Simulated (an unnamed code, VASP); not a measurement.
# LiBr in two plane-wave programs

Aim: how closely do two programs agree when they are given the same cell, functional and k mesh? The cell comes out of the VASP series on this material, whose earlier steps may have relaxed, scaled or displaced it; both programs get it as it stands.

Program: the unnamed code. Level of theory: plane waves, with VASP 6.6.1 beside it; relaxation of cell and atoms at PBEsol and relaxation of cell and atoms at PBEsol with D3(BJ). Results are calculated unless marked as measured.

### 1. Set-up

It takes space group Fm-3m (No. 225, cubic). Conventional cell: a = 5.407 Å, b = 5.407 Å, c = 5.407 Å, α = 90.00°, β = 90.00°, γ = 90.00°. Br has 6 Li at 2.70 Å nearest. Li has 6 Br at 2.70 Å nearest. Farther neighbours and most contacts between anions are not listed.

Coordinates:

```cif
data_structure
_symmetry_space_group_name_H-M 'P 1'
_symmetry_Int_Tables_number 1
_cell_length_a 3.8236
_cell_length_b 3.8236
_cell_length_c 3.8236
_cell_angle_alpha 60.000
_cell_angle_beta 60.000
_cell_angle_gamma 60.000
_cell_volume 39.53
loop_
_atom_site_label
_atom_site_type_symbol
_atom_site_fract_x
_atom_site_fract_y
_atom_site_fract_z
_atom_site_occupancy
Br1 Br 0.50000 0.50000 0.50000 1
Li2 Li 0.00000 0.00000 0.00000 1
```

### 2. VASP: relaxation of cell and atoms, PBEsol

The relaxed volume is the usual yardstick between codes: its relative difference is about their pressure difference at one cell divided by the bulk modulus.

Lines of VASP's logs that name or quote its potential files are left out.

INCAR

```
SYSTEM = LiBr
PREC = Accurate
ENCUT = 650
EDIFF = 1E-06
NELM = 100
ISMEAR = 0
SIGMA = 0.03
LREAL = .FALSE.
ALGO = Normal
GGA = PS
NBANDS = 11
LORBIT = 11
LWAVE = .FALSE.
LCHARG = .FALSE.
KPAR = 4
IBRION = 2
NSW = 50
ISIF = 3
EDIFFG = -0.006
```

POSCAR

```
LiBr
1.0
    0.0000000000      2.7037278702      2.7037278702
    2.7037278702      0.0000000000      2.7037278702
    2.7037278702      2.7037278702      0.0000000000
Br Li
1 1
Direct
    0.5000000000      0.5000000000      0.5000000000
    0.0000000000      0.0000000000      0.0000000000
```

KPOINTS

```
Automatic mesh
0
Gamma
6 6 6
0 0 0
```

The projector-augmented-wave data sets are Br and Li_sv (PBE family, release 64).

Command:

```sh
$ mpirun -np 4 vasp_std
```

Numbers of over 12 decimals in the logs are rounded to 6 here.

The log of the run:

```text
[banner, memory and clock lines left out]
running    4 mpi-ranks, on    1 nodes
 distrk:  each k-point on    1 cores,    4 groups
 distr:  one band on    1 cores,    1 groups

 POSCAR found type information on POSCAR BrLi
 POSCAR found :  2 types and       2 ions
|                                                                             |
|               ----> ADVICE to this user running VASP <----                  |
|                                                                             |
|     You enforced a specific xc type in the INCAR file but a different       |
|     [... a line on the potential file left out ...]
|     I HOPE YOU KNOW WHAT YOU ARE DOING!                                     |
|                                                                             |

 LDA part: xc-table for (Slater+PW92), standard interpolation
 POSCAR, INCAR and KPOINTS ok, starting setup
 FFT: planning ... GRIDC
 FFT: planning ... GRID_SOFT
 FFT: planning ... GRID
 WAVECAR not read
 entering main loop
       N       E                     dE             d eps       ncg     rms          rms(c)
DAV:   1     0.455638607915E+02    0.45564E+02   -0.43758E+03   352   0.945E+02
DAV:   2    -0.402297535163E+01   -0.49587E+02   -0.45425E+02   457   0.155E+02
DAV:   3    -0.688863966958E+01   -0.28657E+01   -0.28560E+01   438   0.384E+01
DAV:   4    -0.696691508690E+01   -0.78275E-01   -0.78212E-01   527   0.650E+00
DAV:   5    -0.696761525383E+01   -0.70017E-03   -0.70016E-03   433   0.573E-01    0.205E+00
DAV:   6    -0.693709149370E+01    0.30524E-01   -0.48624E-02   468   0.110E+00    0.122E+00
DAV:   7    -0.693515489113E+01    0.19366E-02   -0.29722E-02   521   0.947E-01    0.384E-01
DAV:   8    -0.693603743745E+01   -0.88255E-03   -0.22950E-03   420   0.332E-01    0.443E-02
DAV:   9    -0.693603436075E+01    0.30767E-05   -0.70367E-05   445   0.654E-02    0.180E-02
DAV:  10    -0.693604108717E+01   -0.67264E-05   -0.16081E-05   407   0.308E-02    0.624E-03
DAV:  11    -0.693604288516E+01   -0.17980E-05   -0.17822E-06   380   0.879E-03    0.301E-03
DAV:  12    -0.693604278447E+01    0.10070E-06   -0.12956E-07   233   0.292E-03
   1 F= -.69360428E+01 E0= -.69360428E+01  d E =-.693604E+01
 curvature:   0.00 expect dE= 0.000E+00 dE for cont linesearch  0.000E+00
 trial: gam= 0.00000 g(F)=  0.389E-65 g(S)=  0.330E-06 ort = 0.000E+00 (trialstep = 0.100E+01)
 search vector abs. value=  0.330E-06
 reached required accuracy - stopping structural energy minimisation
```

OUTCAR, selected parts (step 2):

```text
ion  position               nearest neighbor table
   1  0.500  0.500  0.500-
   2  0.000  0.000  0.000-

  LATTYP: Found a face centered cubic cell.
 ALAT       =     5.4074557404

 Subroutine GETGRP returns: Found 48 space group operations
 (whereof 48 operations were pure point group operations)

The static configuration has the point symmetry O_h .

 Found     16 irreducible k-points:

   k-points           NKPTS =     16   k-points in BZ     NKDIM =     16   number of bands    NBANDS=     11

   dimension x,y,z NGX =    32 NGY =   32 NGZ =   32
   dimension x,y,z NGXF=    64 NGYF=   64 NGZF=   64

   ENCUT  =  650.0 eV  47.77 Ry    6.91 a.u.   7.95  7.95  7.95*2*pi/ulx,y,z

   NELECT =      10.0000    total number of electrons

 k-points in reciprocal lattice and weights: Automatic mesh
   0.00000000  0.00000000  0.00000000       0.005
   0.16666667  0.00000000  0.00000000       0.037
   0.33333333  0.00000000  0.00000000       0.037
   0.50000000  0.00000000  0.00000000       0.019
   0.16666667  0.16666667  0.00000000       0.028
   0.33333333  0.16666667  0.00000000       0.111
   0.50000000  0.16666667  0.00000000       0.111
  -0.33333333  0.16666667  0.00000000       0.111
  -0.16666667  0.16666667  0.00000000       0.056
[...]
-0.33333333  0.33333333  0.16666667       0.111
  -0.33333333  0.50000000  0.16666667       0.056

 average (electrostatic) potential at core
       1 -63.1706       2 -62.3383

 E-fermi :   0.8399

 k-point     1 :       0.0000    0.0000    0.0000
  band No.  band energies     occupation
      1     -43.0000      2.00000
      2     -13.0348      2.00000
      3       0.6066      2.00000
      4       0.6066      2.00000
      5       0.6066      2.00000
      6       5.6078      0.00000
      7      11.0310      0.00000
      8      11.0310      0.00000
      9      11.0310      0.00000
     10      12.9940      0.00000
    ...

 k-point     2 :       0.1667    0.0000    0.0000
  band No.  band energies     occupation
      1     -42.9997      2.00000
      2     -12.9105      2.00000
      3      -0.4255      2.00000
      4       0.5265      2.00000
      5       0.5265      2.00000
      6       6.3908      0.00000
      7      10.1353      0.00000
      8      10.5554      0.00000
      9      10.5554      0.00000
     10      12.1881      0.00000
    ...

 k-point     3 :       0.3333    0.0000    0.0000
  band No.  band energies     occupation
      1     -42.9989      2.00000
      2     -12.6403      2.00000
      3      -1.9209      2.00000
      4       0.3810      2.00000
      5       0.3810      2.00000
      6       6.3791      0.00000
      7       9.1501      0.00000
      8       9.1502      0.00000
      9      11.3616      0.00000
     10      14.0293      0.00000
    ...

  Total        0.0021346      0.0021346      0.0021346      0.0000000      0.0000000      0.0000000
  in kB        0.0865174      0.0865174      0.0865174      0.0000000      0.0000000      0.0000000
  external PRESSURE =       0.0865174 kB  Pullay stress =       0.0000000 kB

  energy-cutoff  :      650.00
  volume of cell :       39.53
      direct lattice vectors                 reciprocal lattice vectors
     0.000000000  2.703727870  2.703727870    -0.184929854  0.184929854  0.184929854
     2.703727870  0.000000000  2.703727870     0.184929854 -0.184929854  0.184929854
     2.703727870  2.703727870  0.000000000     0.184929854  0.184929854 -0.184929854

 POSITION                                       TOTAL-FORCE (eV/Angst)
 -----------------------------------------------------------------------------------
      2.70373      2.70373      2.70373        -0.000000     -0.000000     -0.000000
      0.00000      0.00000      0.00000         0.000000      0.000000      0.000000
 -----------------------------------------------------------------------------------
    total drift:                                0.000000     -0.000000      0.000000

  FREE ENERGIE OF THE ION-ELECTRON SYSTEM (eV)
  ---------------------------------------------------
  free  energy   TOTEN  =        -6.9360427845 eV

  energy  without entropy=       -6.9360427845  energy(sigma->0) =       -6.93604278

 reached required accuracy - stopping structural energy minimisation

 total charge
# of ion       s       p       d       tot
------------------------------------------
    1        1.594   3.296   0.006   4.897
    2        2.007   0.038   0.000   2.046
--------------------------------------------------
tot          3.602   3.335   0.006   6.943

[... 3 further parts left out ...]
```

The gap is read on the k-mesh alone, so it is an upper bound where the band edges lie off the mesh. The PAW data sets were made with PBE, which is usual practice but a small mismatch for other functionals. The run keeps the 48 symmetry operations of its start, so it cannot find a distortion of lower symmetry.

### 3. The unnamed code: relaxation of cell and atoms, PBEsol

The unnamed code runs on its default PAW (the set named soft_2) files.

The same cell, functional, mesh and smearing now go to the unnamed code, which takes its cutoff from its data sets.

input.yaml

```yaml
crystal:
  lattice:
    - [0.0, 2.7037278702, 2.7037278702]
    - [2.7037278702, 0.0, 2.7037278702]
    - [2.7037278702, 2.7037278702, 0.0]
  atoms:
    - { symbol: Br, position: [0.5, 0.5, 0.5] }
    - { symbol: Li, position: [0.0, 0.0, 0.0] }
hamiltonian:
  xc: pbesol
  pseudopotentials: { kind: paw }
kpoints:
  mp_grid: { grid: [6, 6, 6] }
scf:
  occupations: { method: gaussian, width: 0.03 }
relax:
  f_tol: 0.01
  max_steps: 60
  cell: { stress_tol: 0.05 }
output:
  forces: true
  stress: true
  write_density: true
  write_potential: true
  elf: true
  volumetric_format: npy
```

Command:

```sh
$ dft run input.yaml --threads 4 --pin off --max-ram 9216MiB --backend cpu --events-out ev --progress --plain --runs-dir out
```

The log of the run:

```text
Engine: dft, x86_64-unknown-linux-gnu
Pseudopotentials: kind: paw
Pseudopotential: Br, paw, valence charge 7, recommended cutoff 420 eV (normal), Br.paw
Pseudopotential: Li, paw, valence charge 3, recommended cutoff 420 eV (normal), Li.paw
Functional definition: PBEsol
  exchange = pbesol_x
  correlation = pbesol_c
Crystal: 2 atoms, lattice volume = 39.529 Å³
Basis set: ecut = 420 eV, 749 PW (Γ), exchange–correlation on 54×54×54 points (8 copies of the dense FFT grid, shifted against one another)
Bands: 9, of which v1, the nominal top of the filled ones, is band 5 counted from 1 (4 counted from 0)
Symmetry: 48 space group operations
Space group: Fm-3m (ITA 225), of the structure as read, at distance tolerance 3.4e-5 Å
k-points: 16 of 216
Non-local potential: Br, projectors of the file, l = 0: 2, l = 1: 2, l = 2: 2
Non-local potential: Li, projectors of the file, l = 0: 3, l = 1: 2, l = 2: 1
PAW form: soft (Blöchl's): semilocal exchange-correlation on the pseudo side does not see the compensation charge
PAW frozen core: Br, regenerated for the run's functional, and the local potential with it (the file was generated under x = pbe(κ = 0.804, μ = 0.219515), c = pbe(β = 0.066725))
PAW one-centre angular grid: Br, 110 points (default); XC on 64 Gauss nodes
PAW one-centre angular grid: Li, 110 points (default); XC on 64 Gauss nodes
Initial density: superposition of atomic densities (neutral atoms: chi_scale 0, normalization atom), corrected by the library's trained network
Initial wavefunctions: pseudopotential atomic-orbital guess
Functional: x = pbesol(κ = 0.804, μ = 0.123457), c = pbesol(β = 0.046)
SCF iter   1: F=—  HF=-2942.587840 eV  |F-HF|=—  |Δ(HF+E_count)|=         —  Δρ=2.30e-3  dr2=2.73e-3  ethr=1.77e-3  ⟨swp⟩=7.2  Hψ=1077  notcnv=0
preconditioner: auto → none  [insulator: Δε(μ)=4.983 eV  Ē_g=13.071 eV  σ=0.030 eV  W_gap=1.00  n_scr=8 (ndim 8)  ℏωp=16.7 eV  f_vac=0.000  D(μ)=0.00/eV (n_scr^D=0)  ε∞_Penn≈2.6]
SCF iter   2: F=—  HF=-2942.586844 eV  |F-HF|=—  |Δ(HF+E_count)|=   9.96e-4  Δρ=8.89e-4  dr2=2.07e-4  ethr=2.73e-5  ⟨swp⟩=2.2  Hψ=369  notcnv=0
SCF iter   3: F=—  HF=-2942.586807 eV  |F-HF|=—  |Δ(HF+E_count)|=   3.71e-5  Δρ=2.19e-4  dr2=1.47e-5  ethr=2.07e-6  ⟨swp⟩=2.0  Hψ=160  notcnv=0
SCF iter   4: F=—  HF=-2942.586812 eV  |F-HF|=—  |Δ(HF+E_count)|=   5.30e-6  Δρ=4.03e-5  dr2=3.42e-7  ethr=1.47e-7  ⟨swp⟩=2.2  Hψ=222  notcnv=0
iter 5 did not close the SCF: its close was put off for the readings that it lacked (scf_convergence_deferred on its scf_iter line)
SCF iter   5: F=-2942.586812 eV  HF=-2942.586812 eV  |F-HF|=3.50e-9  |Δ(HF+E_count)|=   2.65e-7  Δρ=3.19e-6  dr2=4.68e-9  ethr=3.42e-9  ⟨swp⟩=2.8  Hψ=243  notcnv=0
SCF iter   6: F=-2942.586812 eV  HF=-2942.586812 eV  |F-HF|=7.41e-11  |Δ(HF+E_count)|=   1.56e-9  Δρ=5.61e-7  dr2=1.23e-10  ethr=4.68e-11  ⟨swp⟩=5.8  Hψ=733  notcnv=0
SCF 1 converged in 6 iterations: F = -2942.586812 eV  dr2 = 1.23e-10
  greatest PAW one-centre occupation: 0.999 electrons in one spin orbital (limit 2), on the Li atom at site 1 (counted from 0), in its partial waves of l = 0
relax step   1: F+E_penalty+E_count = -2942.58681233 eV  Δ(F+E_penalty+E_count) = +0.000e0 eV  max|allowed force component| = 7.683e-31 eV/Å  Δτ_max = 0.0000 Å  P = +0.065 GPa  Ω = 39.529 Å³  (6 SCF iters, dr2 threshold 1.00e-7 eV, accepted)
[...]
relax step   2: F+E_penalty+E_count = -2942.58682309 eV  Δ(F+E_penalty+E_count) = -1.076e-5 eV  max|allowed force component| = 4.536e-30 eV/Å  Δτ_max = 0.0000 Å  P = +0.003 GPa  Ω = 39.614 Å³  energy of the carried Pulay correction = -7.106e-6 eV  (3 SCF iters, dr2 threshold 1.05e-8 eV, accepted)
[...]
relax step   3: F+E_penalty+E_count = -2942.58682309 eV  Δ(F+E_penalty+E_count) = -1.310e-9 eV  max|allowed force component| = 2.524e-29 eV/Å  Δτ_max = 0.0000 Å  P = +0.003 GPa  Ω = 39.614 Å³  stress off target by 2.85e-3 GPa  SCF on the basis re-selected at this cell (its energy is not comparable with the rows above)  (6 SCF iters)
basis re-selected at this cell: Δ(F+E_penalty+E_count) = -1.310e-9 eV, ΔP = -0.000 GPa vs the last step (what re-selecting the basis moved, of the pressure what is left beyond the Pulay correction that the steps carried, after the strain that the cell walked since its last selection, with what the two solves' SCF thresholds leave and, on support functions, any second-order correction that the steps lacked; it is no m [...]
SCF converged after 6 iterations
Free energy (F): -2942.586823 eV
Harris-Foulkes:  -2942.586823 eV  (|F-HF|=4.55e-13)
Internal energy: -2942.586823 eV  (E = F + TS)
E sigma→0 (E₀):  -2942.586823 eV
Fermi energy:    4.893084 eV
--- Per-component energies (eV) ---
  E_band       = -98.124188
  E_kinetic    = 155.990305
  E_local      = -302.560714  (includes V_loc(G=0)·N_el)
  E_nonlocal   = 37.530695
  E_hartree    = 76.529577
  E_xc         = -273.034555
  E_vxc        = -118.761259  (∫ρ·V_xc dr)
  E_paw        = -2222.426298  (= ΣΔE_a)
  E_vpaw       = -23.382378  (= ΣTr[D̂ρ^β])
  E_aug_tail   = 0.000018  (compensation charges beyond the density's cutoff)
  E_ewald      = -414.708121
  E_core_change = 0.092270  (= ΣΔE_core)
  E_smearing   = -0.000000  (= −TS)
  E_closure    = 0.000000  (closes the sum)
  Σ components = -2942.586823   (vs F -2942.586823, Δ=0.00e0)
--- Forces (eV/Å), atoms counted from 1 ---
  atom   1  Br     0.00000000    -0.00000000     0.00000000
  atom   2  Li     0.00000000     0.00000000    -0.00000000
  max |Σ_I F_I| component: 5.05e-29 eV/Å
--- Stress (GPa, compression-positive) ---
        0.002849      -0.000000      -0.000000
       -0.000000       0.002849      -0.000000
       -0.000000      -0.000000       0.002849
  P = ⅓ Tr σ = 0.0028 GPa (0.028 kbar)
--- Band table (eV; the first three rows and the last of 16) ---
  k-point 0: bands = ["-41.2338", "-11.2341", "2.4005", "2.4005", "2.4005", "7.3854", "12.8398", "12.8398", "12.8398"]
  k-point 1: bands = ["-41.2334", "-11.1107", "1.3716", "2.3209", "2.3209", "8.1725", "11.9331", "12.3583", "12.3583"]
  k-point 2: bands = ["-41.2327", "-10.8425", "-0.1184", "2.1764", "2.1764", "8.1743", "10.9532", "10.9532", "13.1385"]
  k-point 15: bands = ["-41.2318", "-10.4775", "-0.3903", "0.5338", "1.1465", "9.5725", "10.5941", "12.2907", "13.0829"]
--- Relaxed structure (2 steps of the walk, 2 accepted, 1 SCFs on fresh bases) ---
  F+E_penalty+E_count = -2942.58682309 eV   max|allowed force component| = 2.524e-29 eV/Å   (the final SCF, on the basis selected at the relaxed cell)
  cell:  # Å, volume = 39.6141 Å³
    - [0, 2.705660, 2.705660]
    - [2.705660, 0, 2.705660]
    - [2.705660, 2.705660, 0]
  atoms:
    - { symbol: Br, position: [0.500000, 0.500000, 0.500000] }
    - { symbol: Li, position: [0, 0, 0] }
```

Run time: 0.72 s. Hardware: 4 threads of AMD EPYC 7B13 (Zen 3), shared host; peak memory 0.36 GiB.

[end of part 1 of 2]

[Lines on the potential files, build, host, timing and source positions are cut from VASP's logs without a mark.]

[Logs are printed without paths, hosts, clocks, repeated set-up lines and the standing remarks that a program may print on its own settings, such as how far it seeks lower states.]

[Hosts, paths, dates, database ids (printed as entryN), source tags and the programs' standing remarks are cut or masked in the printed files.]
